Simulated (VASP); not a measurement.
# Ta2O5 (P2/m) in VASP: single point with PBEsol

Aim: the single point of Ta2O5 with PBEsol.

All numbers are computed with VASP 6.6.1; they aren't measurements. Logs are shortened: lines on timing, memory, paths and dates and some standing lists are left out, and cuts for length are marked.

## (1) The cell of the first run

The structure is monoclinic, space group P2/m (No. 10). The conventional cell has a = 3.841 Å, b = 3.863 Å, c = 6.778 Å, α = 90.00°, β = 105.57°, γ = 90.00°. Within 2.5 Å of Ta (site symmetry m) lie 6 O at 1.90 to 2.21 Å. Within 2.6 Å of O (site symmetry m) lie 2 Ta at 1.93 Å. O (site symmetry m) has 3 Ta at 1.98 to 2.21 Å and 2 O at 2.55 to 2.56 Å within 2.6 Å. O (site symmetry 2/m) has 2 Ta at 1.90 Å within 2.5 Å.

## (2) Single point, PBEsol

The input, INCAR:

```
PREC     = Accurate       # precision mode
ENCUT    = 520            # plane-wave cutoff, eV
EDIFF    = 1E-6           # SCF threshold, eV
ISMEAR   = -1             # smearing method
SIGMA    = 0.05           # smearing width, eV
LREAL    = False          # projectors in reciprocal space
LASPH    = True           # aspherical terms in the spheres
NELM     = 60             # most SCF steps
ALGO     = Normal         # electronic algorithm
ISIF     = 2              # what is computed and relaxed
LWAVE    = False          # write WAVECAR
LCHARG   = False          # write CHGCAR
GGA      = PS             # functional
NBANDS   = 35             # bands
```

The input, KPOINTS:

```
Automatic mesh
0
Gamma
  6 6 4
```

The input, POSCAR:

```
Ta2O5
1.0
    3.8414080100      0.0000000000      0.0000000000
    0.0000000000      3.8627157500      0.0000000000
   -1.8189421400      0.0000000000      6.5289594200
Ta O
2 5
Direct
    0.6495307300      0.0000000000      0.7913145300
    0.3504692700      0.0000000000      0.2086854700
    0.6621243000      0.5000000000      0.7983292900
    0.3378757000      0.5000000000      0.2016707100
    0.1897605700      0.0000000000      0.8706212500
    0.8102394300      0.0000000000      0.1293787500
    0.5000000000      0.0000000000      0.5000000000
```

Potentials or basis: VASP PAW PBE potentials, release 64 (Ta_pv, O).

Run with:

```console
$ cat potpaw_PBE.64/Ta_pv/POTCAR potpaw_PBE.64/O/POTCAR > POTCAR
$ mpirun -np 1 vasp_std > vasp.out
```

OUTCAR:

```text
PREC = Accurate
   ENCUT = 520
   EDIFF = 1E-6
   ISMEAR = -1
   LREAL = False
   LASPH = True
   NELM = 60
   ISIF = 2
   GGA = PS

 ion  position               nearest neighbor table
   1  0.650  0.000  0.791-   7 1.90   3 1.93   3 1.93   5 1.98   5 2.00   6 2.21   2 3.33   2 3.34

   2  0.350  0.000  0.209-   7 1.90   4 1.93   4 1.93   6 1.98   6 2.00   5 2.21   1 3.33   1 3.34

   3  0.662  0.500  0.798-   1 1.93   1 1.93
   4  0.338  0.500  0.202-   2 1.93   2 1.93
   5  0.190  0.000  0.871-   1 1.98   1 2.00   2 2.21
   6  0.810  0.000  0.129-   2 1.98   2 2.00   1 2.21
   7  0.500  0.000  0.500-   1 1.90   2 1.90

  LATTYP: Found a simple monoclinic cell.
 ALAT       =     3.8414080100
 B/A-ratio  =     1.0055468568
 C/A-ratio  =     1.7643530632
 COS(beta)  =    -0.2683755522

  Lattice vectors:

 A1 = (   3.8414080100,   0.0000000000,   0.0000000000)
 A2 = (   0.0000000000,   3.8627157500,   0.0000000000)
 A3 = (  -1.8189421400,   0.0000000000,   6.5289594200)

Analysis of symmetry for initial positions (statically):
=====================================================================
 Subroutine PRICEL returns:
 Original cell was already a primitive cell.

 Routine SETGRP: Setting up the symmetry group for a
 simple monoclinic supercell.

 Subroutine GETGRP returns: Found  4 space group operations
 (whereof  4 operations were pure point group operations)
 out of a pool of  4 trial point group operations.

The static configuration has the point symmetry C_2h.

Analysis of symmetry for dynamics (positions and initial velocities):
=====================================================================
 Subroutine PRICEL returns:
 Original cell was already a primitive cell.

 Routine SETGRP: Setting up the symmetry group for a
 simple monoclinic supercell.

 Subroutine GETGRP returns: Found  4 space group operations
 (whereof  4 operations were pure point group operations)
 out of a pool of  4 trial point group operations.

The dynamic configuration has the point symmetry C_2h.

 Subroutine INISYM returns: Found  4 space group operations
 (whereof  4 operations are pure point group operations),
 and found     1 'primitive' translations

----------------------------------------------------------------------------------------

                                     Primitive cell

  volume of cell :      96.8784

  direct lattice vectors                    reciprocal lattice vectors
     3.841408010  0.000000000  0.000000000     0.260321215  0.000000000  0.072524456
     0.000000000  3.862715750  0.000000000     0.000000000  0.258885216  0.000000000
    -1.818942140  0.000000000  6.528959420     0.000000000  0.000000000  0.153163764

  length of vectors
     3.841408010  3.862715750  6.777599989     0.270234956  0.258885216  0.153163764

  position of ions in fractional coordinates (direct lattice)
     0.649530730  0.000000000  0.791314530
     0.350469270  0.000000000  0.208685470
     0.662124300  0.500000000  0.798329290
     0.337875700  0.500000000  0.201670710
     0.189760570  0.000000000  0.870621250
     0.810239430  0.000000000  0.129378750
     0.500000000  0.000000000  0.500000000

  ion indices of the primitive-cell ions
   primitive index   ion index
                 1           1
                 2           2
                 3           3
                 4           4
                 5           5
                 6           6
                 7           7

----------------------------------------------------------------------------------------

 KPOINTS: Automatic mesh

Automatic generation of k-mesh.
 Grid dimensions read from file:
 generate k-points for:    6    6    4

 Generating k-lattice:

  Cartesian coordinates                     Fractional coordinates (reciprocal lattice)
     0.043386869  0.000000000  0.012087409     0.166666667  0.000000000  0.000000000
     0.000000000  0.043147536  0.000000000     0.000000000  0.166666667  0.000000000
     0.000000000  0.000000000  0.038290941     0.000000000  0.000000000  0.250000000

  Length of vectors
     0.045039159  0.043147536  0.038290941

  Shift w.r.t. Gamma in fractional coordinates (k-lattice)
     0.000000000  0.000000000  0.000000000

 Subroutine IBZKPT returns following result:
 ===========================================

 Found     56 irreducible k-points:

 Following reciprocal coordinates:
            Coordinates               Weight
  0.000000  0.000000  0.000000      1.000000
  0.166667  0.000000  0.000000      2.000000
  0.333333  0.000000  0.000000      2.000000
  0.500000  0.000000  0.000000      1.000000
  0.000000  0.166667  0.000000      2.000000
  0.166667  0.166667  0.000000      4.000000
[... 16 lines left out ...]
  0.000000  0.166667  0.250000      4.000000
  0.166667  0.166667  0.250000      4.000000
 [... further k-points ...]
   k-points           NKPTS =     56   k-points in BZ     NKDIM =     56   number of bands    NBANDS=     35
   number of dos      NEDOS =    301   number of ions     NIONS =      7
   total plane-waves  NPLWV =  45000
   dimension x,y,z NGX =    30 NGY =   30 NGZ =   50
   dimension x,y,z NGXF=    60 NGYF=   60 NGZF=  100
   ions per type =               2   5
   NGX,Y,Z   is equivalent  to a cutoff of  12.98, 12.91, 12.26 a.u.
   NGXF,Y,Z  is equivalent  to a cutoff of  25.97, 25.82, 24.53 a.u.
 SYSTEM =  unknown system
   PREC   = accura    normal or accurate (medium, high low for compatibility)
   ISTART =      0    job   : 0-new  1-cont  2-samecut
   ICHARG =      2    charge: 1-file 2-atom 10-const
   ISPIN  =      1    spin polarized calculation?
   LNONCOLLINEAR =      F non collinear calculations
   LSORBIT =      F    spin-orbit coupling
   LASPH  =      T    aspherical Exc in radial PAW
   ENCUT  =  520.0 eV  38.22 Ry    6.18 a.u.   7.14  7.18 12.60*2*pi/ulx,y,z
   NELM   =     60;   NELMIN=  2; NELMDL= -5     # of ELM steps
   EDIFF  = 0.1E-05   stopping-criterion for ELM
   LREAL  =      F    real-space projection
   EDIFFG = 0.1E-04   stopping-criterion for IOM
   NSW    =      0    number of steps for IOM
   IBRION =     -1    ionic relax: 0-MD 1-quasi-New 2-CG
   NFREE  =      0    steps in history (QN), initial steepest desc. (CG)
   ISIF   =      2    stress and relaxation
   ISYM   =      2    0-nonsym 1-usesym 2-fastsym
   POTIM  = 0.5000    time-step for ionic-motion
   TEBEG  =    0.0;   TEEND  =   0.0 temperature during run
   PSTRESS=    0.0 pullay stress
   NELECT =      52.0000    total number of electrons
   NUPDOWN=      -1.0000    fix difference up-down
   EMIN   =  10.00;   EMAX   =-10.00  energy-range for DOS
   EFERMI =   0.00;   METHOD = LEGACY
   ISMEAR =    -1;   SIGMA  =   0.05  broadening in eV -4-tet -1-fermi 0-gaus
   EFERMI_NEDOS =   21; number of points for ismear=-14 and -15
   IALGO  =     38    algorithm
   IMIX   =      4    mixing-type and parameters
     AMIX     =   0.40;   BMIX     =  1.00
     AMIX_MAG =   1.60;   BMIX_MAG =  1.00
  volume/ion in A,a.u.               =      13.84        93.40
  Fermi-wavevector in a.u.,A,eV,Ry     =   1.330455  2.514196 24.083820  1.770111
  Thomas-Fermi vector in A             =   2.459541
   LORBIT       =      0    0 simple, 1 ext, 2 COOP (PROOUT), +10 PAW based schemes
   GGA     = PS    functional components
   LHFCALC =     F    Hartree Fock is set to
   AEXX    =    0.0000 exact exchange contribution
   IVDW    =     0    specifies the selected vdW correction
   LEPSILON=     F    determine dielectric tensor
   LRPA    =     F    only Hartree local field effects (RPA)
 non-spin polarized calculation
  energy-cutoff  :      520.00
  volume of cell :       96.88
 maximum number of plane-waves:      2631
 NGX is ok and might be reduce to    30
   NGX = 15   NGY = 15   NGZ = 25

 number of electron      52.0000017 magnetization

 Free energy of the ion-electron system (eV)
  ---------------------------------------------------
  ext. energy  EPLUGINS =         0.00000000
  ---------------------------------------------------
  free energy    TOTEN  =       -71.12862201 eV

  energy without entropy =      -71.12862201  energy(sigma->0) =      -71.12862201

 E-fermi :   1.9745     XC(G=0): -10.1290

 val. band max:        0.9125062022   @ k =   0.5000   0.5000   0.5000
 cond. band min:       3.0430023635   @ k =   0.0000   0.0000   0.5000
 fundamental gap:      2.1304961612
 Fermi energy:         1.9745313108

 k-point     1 :       0.0000    0.0000    0.0000
  band No.  band energies     occupation
      1     -33.7170      2.00000
      2     -33.5323      2.00000
      3     -33.4751      2.00000
      4     -33.4680      2.00000
      5     -33.3339      2.00000
      6     -33.3135      2.00000
[... 27 lines left out ...]
     34       8.1612      0.00000
     35       8.3336      0.00000

 k-point     2 :       0.1667    0.0000    0.0000
  band No.  band energies     occupation
      1     -33.7122      2.00000
      2     -33.5700      2.00000
      3     -33.4961      2.00000
      4     -33.4706      2.00000
      5     -33.3315      2.00000
      6     -33.3137      2.00000
[... 27 lines left out ...]
     34       8.1794      0.00000
     35       8.6660      0.00000

 k-point     3 :       0.3333    0.0000    0.0000
  band No.  band energies     occupation
      1     -33.7076      2.00000
      2     -33.6362      2.00000
      3     -33.5319      2.00000
      4     -33.4846      2.00000
      5     -33.3257      2.00000
      6     -33.3150      2.00000
[... 27 lines left out ...]
     34       8.1688      0.00000
     35       9.0810      0.00000
[... 723 lines left out ...]
 k-point    23 :       0.0000    0.1667    0.2500
  band No.  band energies     occupation
      1     -33.6853      2.00000
      2     -33.5328      2.00000
      3     -33.5009      2.00000
      4     -33.4702      2.00000
      5     -33.3641      2.00000
      6     -33.3460      2.00000
[... 27 lines left out ...]
     34       7.5637      0.00000
     35       9.0194      0.00000

 k-point    24 :       0.1667    0.1667    0.2500
  band No.  band energies     occupation
      1     -33.6694      2.00000
      2     -33.5767      2.00000
      3     -33.5128      2.00000
      4     -33.4870      2.00000
      5     -33.3609      2.00000
      6     -33.3468      2.00000
[... 27 lines left out ...]
     34       7.9399      0.00000
     35       9.5128      0.00000

 [... further k-points ...]
[... 5 lines left out ...]
  --------------------------------------------------------------------------------------
  -------------------------------------------------------------------------------------
  Total       -0.3253355      0.1810735     -0.3781224      0.0000000      0.0000000     -0.0259152
  in kB       -5.3804032      2.9945964     -6.2533947      0.0000000      0.0000000     -0.4285858
  external PRESSURE =      -2.8797338 kB  Pullay stress =       0.0000000 kB

 VOLUME and BASIS-vectors are now :
 -----------------------------------------------------------------------------
  energy-cutoff  :      520.00
  volume of cell :       96.88
      direct lattice vectors                 reciprocal lattice vectors
     3.841408010  0.000000000  0.000000000     0.260321215  0.000000000  0.072524456
     0.000000000  3.862715750  0.000000000     0.000000000  0.258885216  0.000000000
    -1.818942140  0.000000000  6.528959420     0.000000000  0.000000000  0.153163764

 POSITION                                       TOTAL-FORCE (eV/Angst)
 -----------------------------------------------------------------------------------
      1.05576      0.00000      5.16646        -0.023949     -0.000000      0.159424
      0.96671      0.00000      1.36250         0.023949     -0.000000     -0.159424
      1.09137      1.93136      5.21226        -0.005384      0.000000     -0.006540
      0.93109      1.93136      1.31670         0.005384     -0.000000      0.006540
     -0.85466      0.00000      5.68425        -0.007393     -0.000000      0.007918
      2.87713      0.00000      0.84471         0.007393     -0.000000     -0.007918
      1.01123      0.00000      3.26448         0.000000     -0.000000      0.000000
 -----------------------------------------------------------------------------------
    total drift:                               -0.000000      0.000000      0.000000

  FREE ENERGIE OF THE ION-ELECTRON SYSTEM (eV)
  ---------------------------------------------------
  free  energy   TOTEN  =       -71.1286220053 eV

  energy  without entropy=      -71.1286220052  energy(sigma->0) =      -71.12862201
```

It took 6.3 min on 1 thread of AMD EPYC 7R13, shared host; peak memory 0.26 GiB.

What came out:

```yaml
Free_energy: -71.1286 eV
Pressure: -0.3 GPa
Largest_force: 0.161 eV/Å
Band_gap_on_the_k_mesh: 2.13 eV, indirect (least direct gap 2.79 eV)
```

Forces in eV/Å, atoms in the order of the input:
```
Ta  -0.024  0.000  0.159
Ta   0.024  0.000 -0.159
O   -0.005  0.000 -0.007
O    0.005  0.000  0.007
O   -0.007  0.000  0.008
O    0.007  0.000 -0.008
O    0.000  0.000  0.000
```

Caveat: the PAW data sets were made with another functional, which shifts forces and pressure a little; spin-orbit coupling is left out, which moves the levels of the heavy elements. As with any semilocal functional, this PBEsol gap is likely too small.
